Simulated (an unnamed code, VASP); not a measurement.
# TiAl2 in two plane-wave programs

Aim: how closely do two programs agree when they are given the same cell, functional and k mesh? Of the first pair: The structure shown is frame 20 of the unnamed code's trajectory.

Calculated with the unnamed code; plane waves, with VASP 6.6.1 beside it; LDA.

### 1. Starting point

The cell holds 24 atoms: 8 Ti and 16 Al. Cell: a = 6.363 Å, b = 7.918 Å, c = 8.983 Å, α = 63.8°, β = 97.9°, γ = 108.1°. It derives from TiAl2. As first built, before any earlier steps moved the atoms or strained the cell (in the runner's words): kind md; temperature_k 900.

### 2. The unnamed code: dynamics, LDA

The unnamed code runs on its default PAW (the set named soft_2) files.

One frame of this run of dynamics is then solved in both programs, so the motion causes no difference.

The input, input.yaml:

```yaml
crystal:
  lattice:
    - [-1.97955, -6.0472, 0.0]
    - [7.9182, 0.0, 0.0]
    - [3.9591, 0.0, 8.063]
  atoms:
    - { symbol: Ti, position: [0.702, 0.1755, 0.0] }
    - { symbol: Ti, position: [0.702, 0.6755, 0.0] }
    - { symbol: Ti, position: [0.702, 0.4255, 0.5] }
    - { symbol: Ti, position: [0.702, 0.9255, 0.5] }
    - { symbol: Ti, position: [0.298, 0.3245, 0.0] }
    - { symbol: Ti, position: [0.298, 0.8245, 0.0] }
    - { symbol: Ti, position: [0.298, 0.5745, 0.5] }
    - { symbol: Ti, position: [0.298, 0.0745, 0.5] }
    - { symbol: Al, position: [0.0, 0.125, 0.25] }
    - { symbol: Al, position: [0.0, 0.625, 0.25] }
    - { symbol: Al, position: [0.0, 0.375, 0.75] }
    - { symbol: Al, position: [0.0, 0.875, 0.75] }
    - { symbol: Al, position: [0.352, 0.963, 0.25] }
    - { symbol: Al, position: [0.352, 0.463, 0.25] }
    - { symbol: Al, position: [0.352, 0.213, 0.75] }
    - { symbol: Al, position: [0.352, 0.713, 0.75] }
    - { symbol: Al, position: [0.648, 0.287, 0.25] }
    - { symbol: Al, position: [0.648, 0.787, 0.25] }
    - { symbol: Al, position: [0.648, 0.537, 0.75] }
    - { symbol: Al, position: [0.648, 0.037, 0.75] }
    - { symbol: Al, position: [0.0, 0.0, 0.0] }
    - { symbol: Al, position: [0.0, 0.5, 0.0] }
    - { symbol: Al, position: [0.0, 0.25, 0.5] }
    - { symbol: Al, position: [0.0, 0.75, 0.5] }
kpoints:
  mp_grid: { grid: [4, 2, 2] }
scf:
  occupations: { method: fermi_dirac, width: 0.05 }
  n_extra_bands: 25
hamiltonian:
  xc: lda
  pseudopotentials: { kind: paw }
output:
  forces: true
md:
  timestep: 2.0
  n_steps: 60
  ensemble: nvt_langevin
  temperature: 900
  seed: 20
```

Run with:

```console
dft run input.yaml --threads 2 --pin off --max-ram 6144MiB --backend cpu --events-out ev --progress --plain --runs-dir out
```

Numbers of over 12 decimals in the logs are rounded to 6 here.

The program printed:

```text
Warning: md: disabling space-group detection — thermal motion breaks the input geometry's symmetry, so no spatial operation reduces the k-mesh or symmetrises the density; time reversal is kept, so that k and −k are solved as one point where they differ and the mesh holds both, and exact exchange and, on two spinor components, a DFT+U term hold to it where the run has them: on two components no moment then forms, and  [...]
scf.n_extra_bands = 25 over 72 filled bands (N_el = 144.0): the run solves 97 bands
Engine: dft, aarch64-unknown-linux-gnu
Pseudopotentials: kind: paw
Pseudopotential: Ti, paw, valence charge 12, recommended cutoff 420 eV (normal), Ti.paw
Pseudopotential: Al, paw, valence charge 3, recommended cutoff 420 eV (normal), Al.paw
Functional definition: SPW92
  exchange = slater_x
  correlation = pw_c
Crystal: 24 atoms, lattice volume = 386.080 Å³
Basis set: ecut = 420 eV, 7537 PW (Γ)
Bands: 97, of which v1, the nominal top of the filled ones, is band 72 counted from 1 (71 counted from 0)
Symmetry: 1 space group operations
k-points: 12 of 16 (time reversal used)
Non-local potential: Ti, projectors of the file, l = 0: 3, l = 1: 2, l = 2: 3, l = 3: 1
Non-local potential: Al, projectors of the file, l = 0: 2, l = 1: 2, l = 2: 1
PAW form: soft (Blöchl's): semilocal exchange-correlation on the pseudo side does not see the compensation charge
PAW frozen core: Ti, regenerated for the run's functional, and the local potential with it (the file was generated under x = pbe(κ = 0.804, μ = 0.219515), c = pbe(β = 0.066725))
PAW frozen core: Al, regenerated for the run's functional, and the local potential with it (the file was generated under x = pbe(κ = 0.804, μ = 0.219515), c = pbe(β = 0.066725))
PAW one-centre angular grid: Ti, 590 points (default); XC on 64 Gauss nodes
PAW one-centre angular grid: Al, 110 points (default); XC on 64 Gauss nodes
Initial density: superposition of atomic densities (neutral atoms: chi_scale 0, normalization atom), corrected by the library's trained network
Initial wavefunctions: pseudopotential atomic-orbital guess
Functional: x = slater, c = lda
SCF iter   1: F=—  HF=-27818.650644 eV  |F-HF|=—  |Δ(HF+E_count)|=         —  Δρ=4.77e-3  dr2=9.14e-2  ethr=1.77e-3  ⟨swp⟩=6.8  Hψ=5279  notcnv=0  defer=4
preconditioner: auto → Resta (q_TF=auto, 2.315 Å⁻¹)  ε∞=13.9  [insulator: Δε(μ)=0.217 eV  Ē_g=4.703 eV  σ=0.050 eV  W_gap=0.50  n_scr=84 (ndim 8)  ℏωp=16.9 eV  f_vac=0.000  D(μ)=9.07/eV (n_scr^D=54)  ε∞_Penn≈13.9]
SCF iter   2: F=—  HF=-27818.638819 eV  |F-HF|=—  |Δ(HF+E_count)|=   1.18e-2  Δρ=2.79e-3  dr2=2.64e-2  ethr=6.35e-5  ⟨swp⟩=1.5  Hψ=1352  notcnv=0  defer=10
preconditioner: auto → Kerker (q_TF=auto, 2.315 Å⁻¹)  [metal: Δε(μ)=0.215 eV  Ē_g=4.711 eV  σ=0.050 eV  W_gap=0.50  n_scr=84 (ndim 8)  ℏωp=16.9 eV  f_vac=0.000  D(μ)=8.95/eV (n_scr^D=54)]
SCF iter   3: F=—  HF=-27818.634346 eV  |F-HF|=—  |Δ(HF+E_count)|=   4.47e-3  Δρ=8.02e-4  dr2=3.81e-3  ethr=1.83e-5  ⟨swp⟩=2.9  Hψ=2135  notcnv=0  defer=10
SCF iter   4: F=—  HF=-27818.633685 eV  |F-HF|=—  |Δ(HF+E_count)|=   6.61e-4  Δρ=1.77e-4  dr2=1.23e-4  ethr=2.64e-6  ⟨swp⟩=2.0  Hψ=1413  notcnv=0  defer=10
SCF iter   5: F=—  HF=-27818.633640 eV  |F-HF|=—  |Δ(HF+E_count)|=   4.50e-5  Δρ=4.50e-5  dr2=1.74e-5  ethr=8.51e-8  ⟨swp⟩=2.5  Hψ=1790  notcnv=0  defer=10
SCF iter   6: F=—  HF=-27818.633677 eV  |F-HF|=—  |Δ(HF+E_count)|=   3.67e-5  Δρ=6.17e-6  dr2=1.69e-7  ethr=1.21e-8  ⟨swp⟩=2.0  Hψ=1492  notcnv=0  defer=14
SCF iter   7: F=-27818.633677 eV  HF=-27818.633677 eV  |F-HF|=6.96e-9  |Δ(HF+E_count)|=   6.30e-8  Δρ=1.68e-6  dr2=1.01e-8  ethr=1.67e-11  ⟨swp⟩=4.1  Hψ=3407  notcnv=0
SCF 1 converged in 7 iterations: F = -27818.633677 eV  dr2 = 1.01e-8
  greatest PAW one-centre occupation: 0.999 electrons in one spin orbital (limit 2), on the Ti atom at site 0 (counted from 0), in its partial waves of l = 0
md step     0: t =     0.00 fs  T =     0.0 K  F+E_penalty+E_count = -27818.63367668 eV  E_kin = 0.000000 eV  (7 SCF iters)
[...]
md step    59: t =   118.00 fs  T =   662.8 K  F+E_penalty+E_count = -27817.08635961 eV  E_kin = 2.056212 eV  (6 SCF iters)
[...]
md step    60: t =   120.00 fs  T =   627.2 K  F+E_penalty+E_count = -27816.96167760 eV  E_kin = 1.945671 eV  (7 SCF iters)
NSCF: frozen V_eff on 12 k-points
the band table was solved once a step of the walk had ended and its energy, with any forces and stress, was formed, with the checks that follow a solve (4660 applications of the Hamiltonian). They found nothing against the state; the energy, forces and stress were not computed again (output.eigenvalues in the input reference)
SCF converged after 7 iterations
Free energy (F): -27816.961678 eV
Harris-Foulkes:  -27816.961678 eV  (|F-HF|=1.86e-9)
Internal energy: -27816.884724 eV  (E = F + TS)
E sigma→0 (E₀):  -27816.923201 eV
Entropy (-TS):   -0.076953 eV (-3.206 meV/atom)
Fermi energy:    9.941804 eV
--- Per-component energies (eV) ---
  E_band       = -1314.428762
  E_kinetic    = 2559.276887
  E_local      = -9521.666388  (includes V_loc(G=0)·N_el)
  E_nonlocal   = 280.871838
  E_hartree    = 4130.614027
  E_xc         = -1408.231010
  E_vxc        = -1448.852118  (∫ρ·V_xc dr)
  E_paw        = -15091.258583  (= ΣΔE_a)
  E_vpaw       = -1445.286744  (= ΣTr[D̂ρ^β])
  E_aug_tail   = 0.000748  (compensation charges beyond the density's cutoff)
  E_ewald      = -8769.991311
  E_core_change = 3.499067  (= ΣΔE_core)
  E_smearing   = -0.076953  (= −TS)
  E_closure    = 0.000000  (closes the sum)
  Σ components = -27816.961678   (vs F -27816.961678, Δ=0.00e0)
--- Forces (eV/Å), atoms counted from 1 ---
  atom   1  Ti    -0.37253462     0.15295501    -0.66055231
  atom   2  Ti     1.02042994    -0.02262640    -0.28363601
  atom   3  Ti     0.16999059     0.38821175     0.01612864
  atom   4  Ti    -0.50910291    -0.24319179    -0.37281544
  atom   5  Ti     0.53922586     0.55527281    -0.35194912
  atom   6  Ti     0.60565096    -0.96529582     0.07143010
  atom   7  Ti     0.39172150     1.89913300     0.75806249
  atom   8  Ti     0.19777275     0.63521620     0.26868127
  atom   9  Al     0.13144863    -0.32369507     0.38924977
  atom  10  Al    -1.74151999     0.28500798    -1.06223898
  atom  11  Al    -0.95779487     0.15909586    -0.88293991
  atom  12  Al    -0.14579617    -0.02979831     0.40066855
  atom  13  Al     1.82097529    -0.32506524    -0.42604860
  atom  14  Al    -0.33797774    -0.49990393    -0.48758028
  atom  15  Al     0.22252822    -1.00096056     0.22339986
  atom  16  Al     0.34197379     0.27761197     0.15402880
  atom  17  Al     0.21222092    -0.77288825     0.55247998
  atom  18  Al    -0.42764947    -1.53870950    -1.20793276
  atom  19  Al    -0.65763026     0.21586779     0.43358466
  atom  20  Al    -0.26632424     0.43768149    -0.11065437
  atom  21  Al     0.03754802     0.58919234    -0.40284079
  atom  22  Al    -0.49619094     0.06788579     1.01141505
  atom  23  Al    -0.42961938    -0.01302466     0.36611852
  atom  24  Al     0.65064256     0.07203429     1.60392970
  max |Σ_I F_I| component: 1.16e-5 eV/Å
--- Band table (eV; the first three rows and the last of 12) ---
  k-point 0: bands = [... 68 lower, 9.3204, 9.5407, 9.6451, 9.7863, 9.8262, 9.9224, 10.2072, 10.3252, ... 21 higher]
  k-point 1: bands = [... 68 lower, 9.4067, 9.4612, 9.6907, 9.8039, 9.9182, 10.0523, 10.1824, 10.2947, ... 21 higher]
  k-point 2: bands = [... 68 lower, 9.3451, 9.4550, 9.5429, 9.5634, 10.4512, 10.5081, 10.5577, 10.6944, ... 21 higher]
  k-point 11: bands = [... 68 lower, 9.4996, 9.5382, 9.7178, 9.7316, 10.0578, 10.1023, 10.1696, 10.2607, ... 21 higher]
--- MD trajectory: 60 steps, t = 0.0 → 120.0 fs ---
  final state: T = 627.2 K   F+E_penalty+E_count = -27816.96167760 eV   E_kin = 1.945671 eV
```

It took 13 min on 2 threads of Arm Neoverse V1, shared host; peak memory 1.2 GiB.

(Part 1 of 3 ends here.)

[Lines on the potential files, build, host, timing and source positions are cut from VASP's logs without a mark.]

[Logs are printed without paths, hosts, clocks, repeated set-up lines and the standing remarks that a program may print on its own settings, such as how far it seeks lower states.]

[Hosts, paths, dates, database ids (printed as entryN), source tags and the programs' standing remarks are cut or masked in the printed files.]

[VASP runs that did not converge can be left out without a line of their own.]
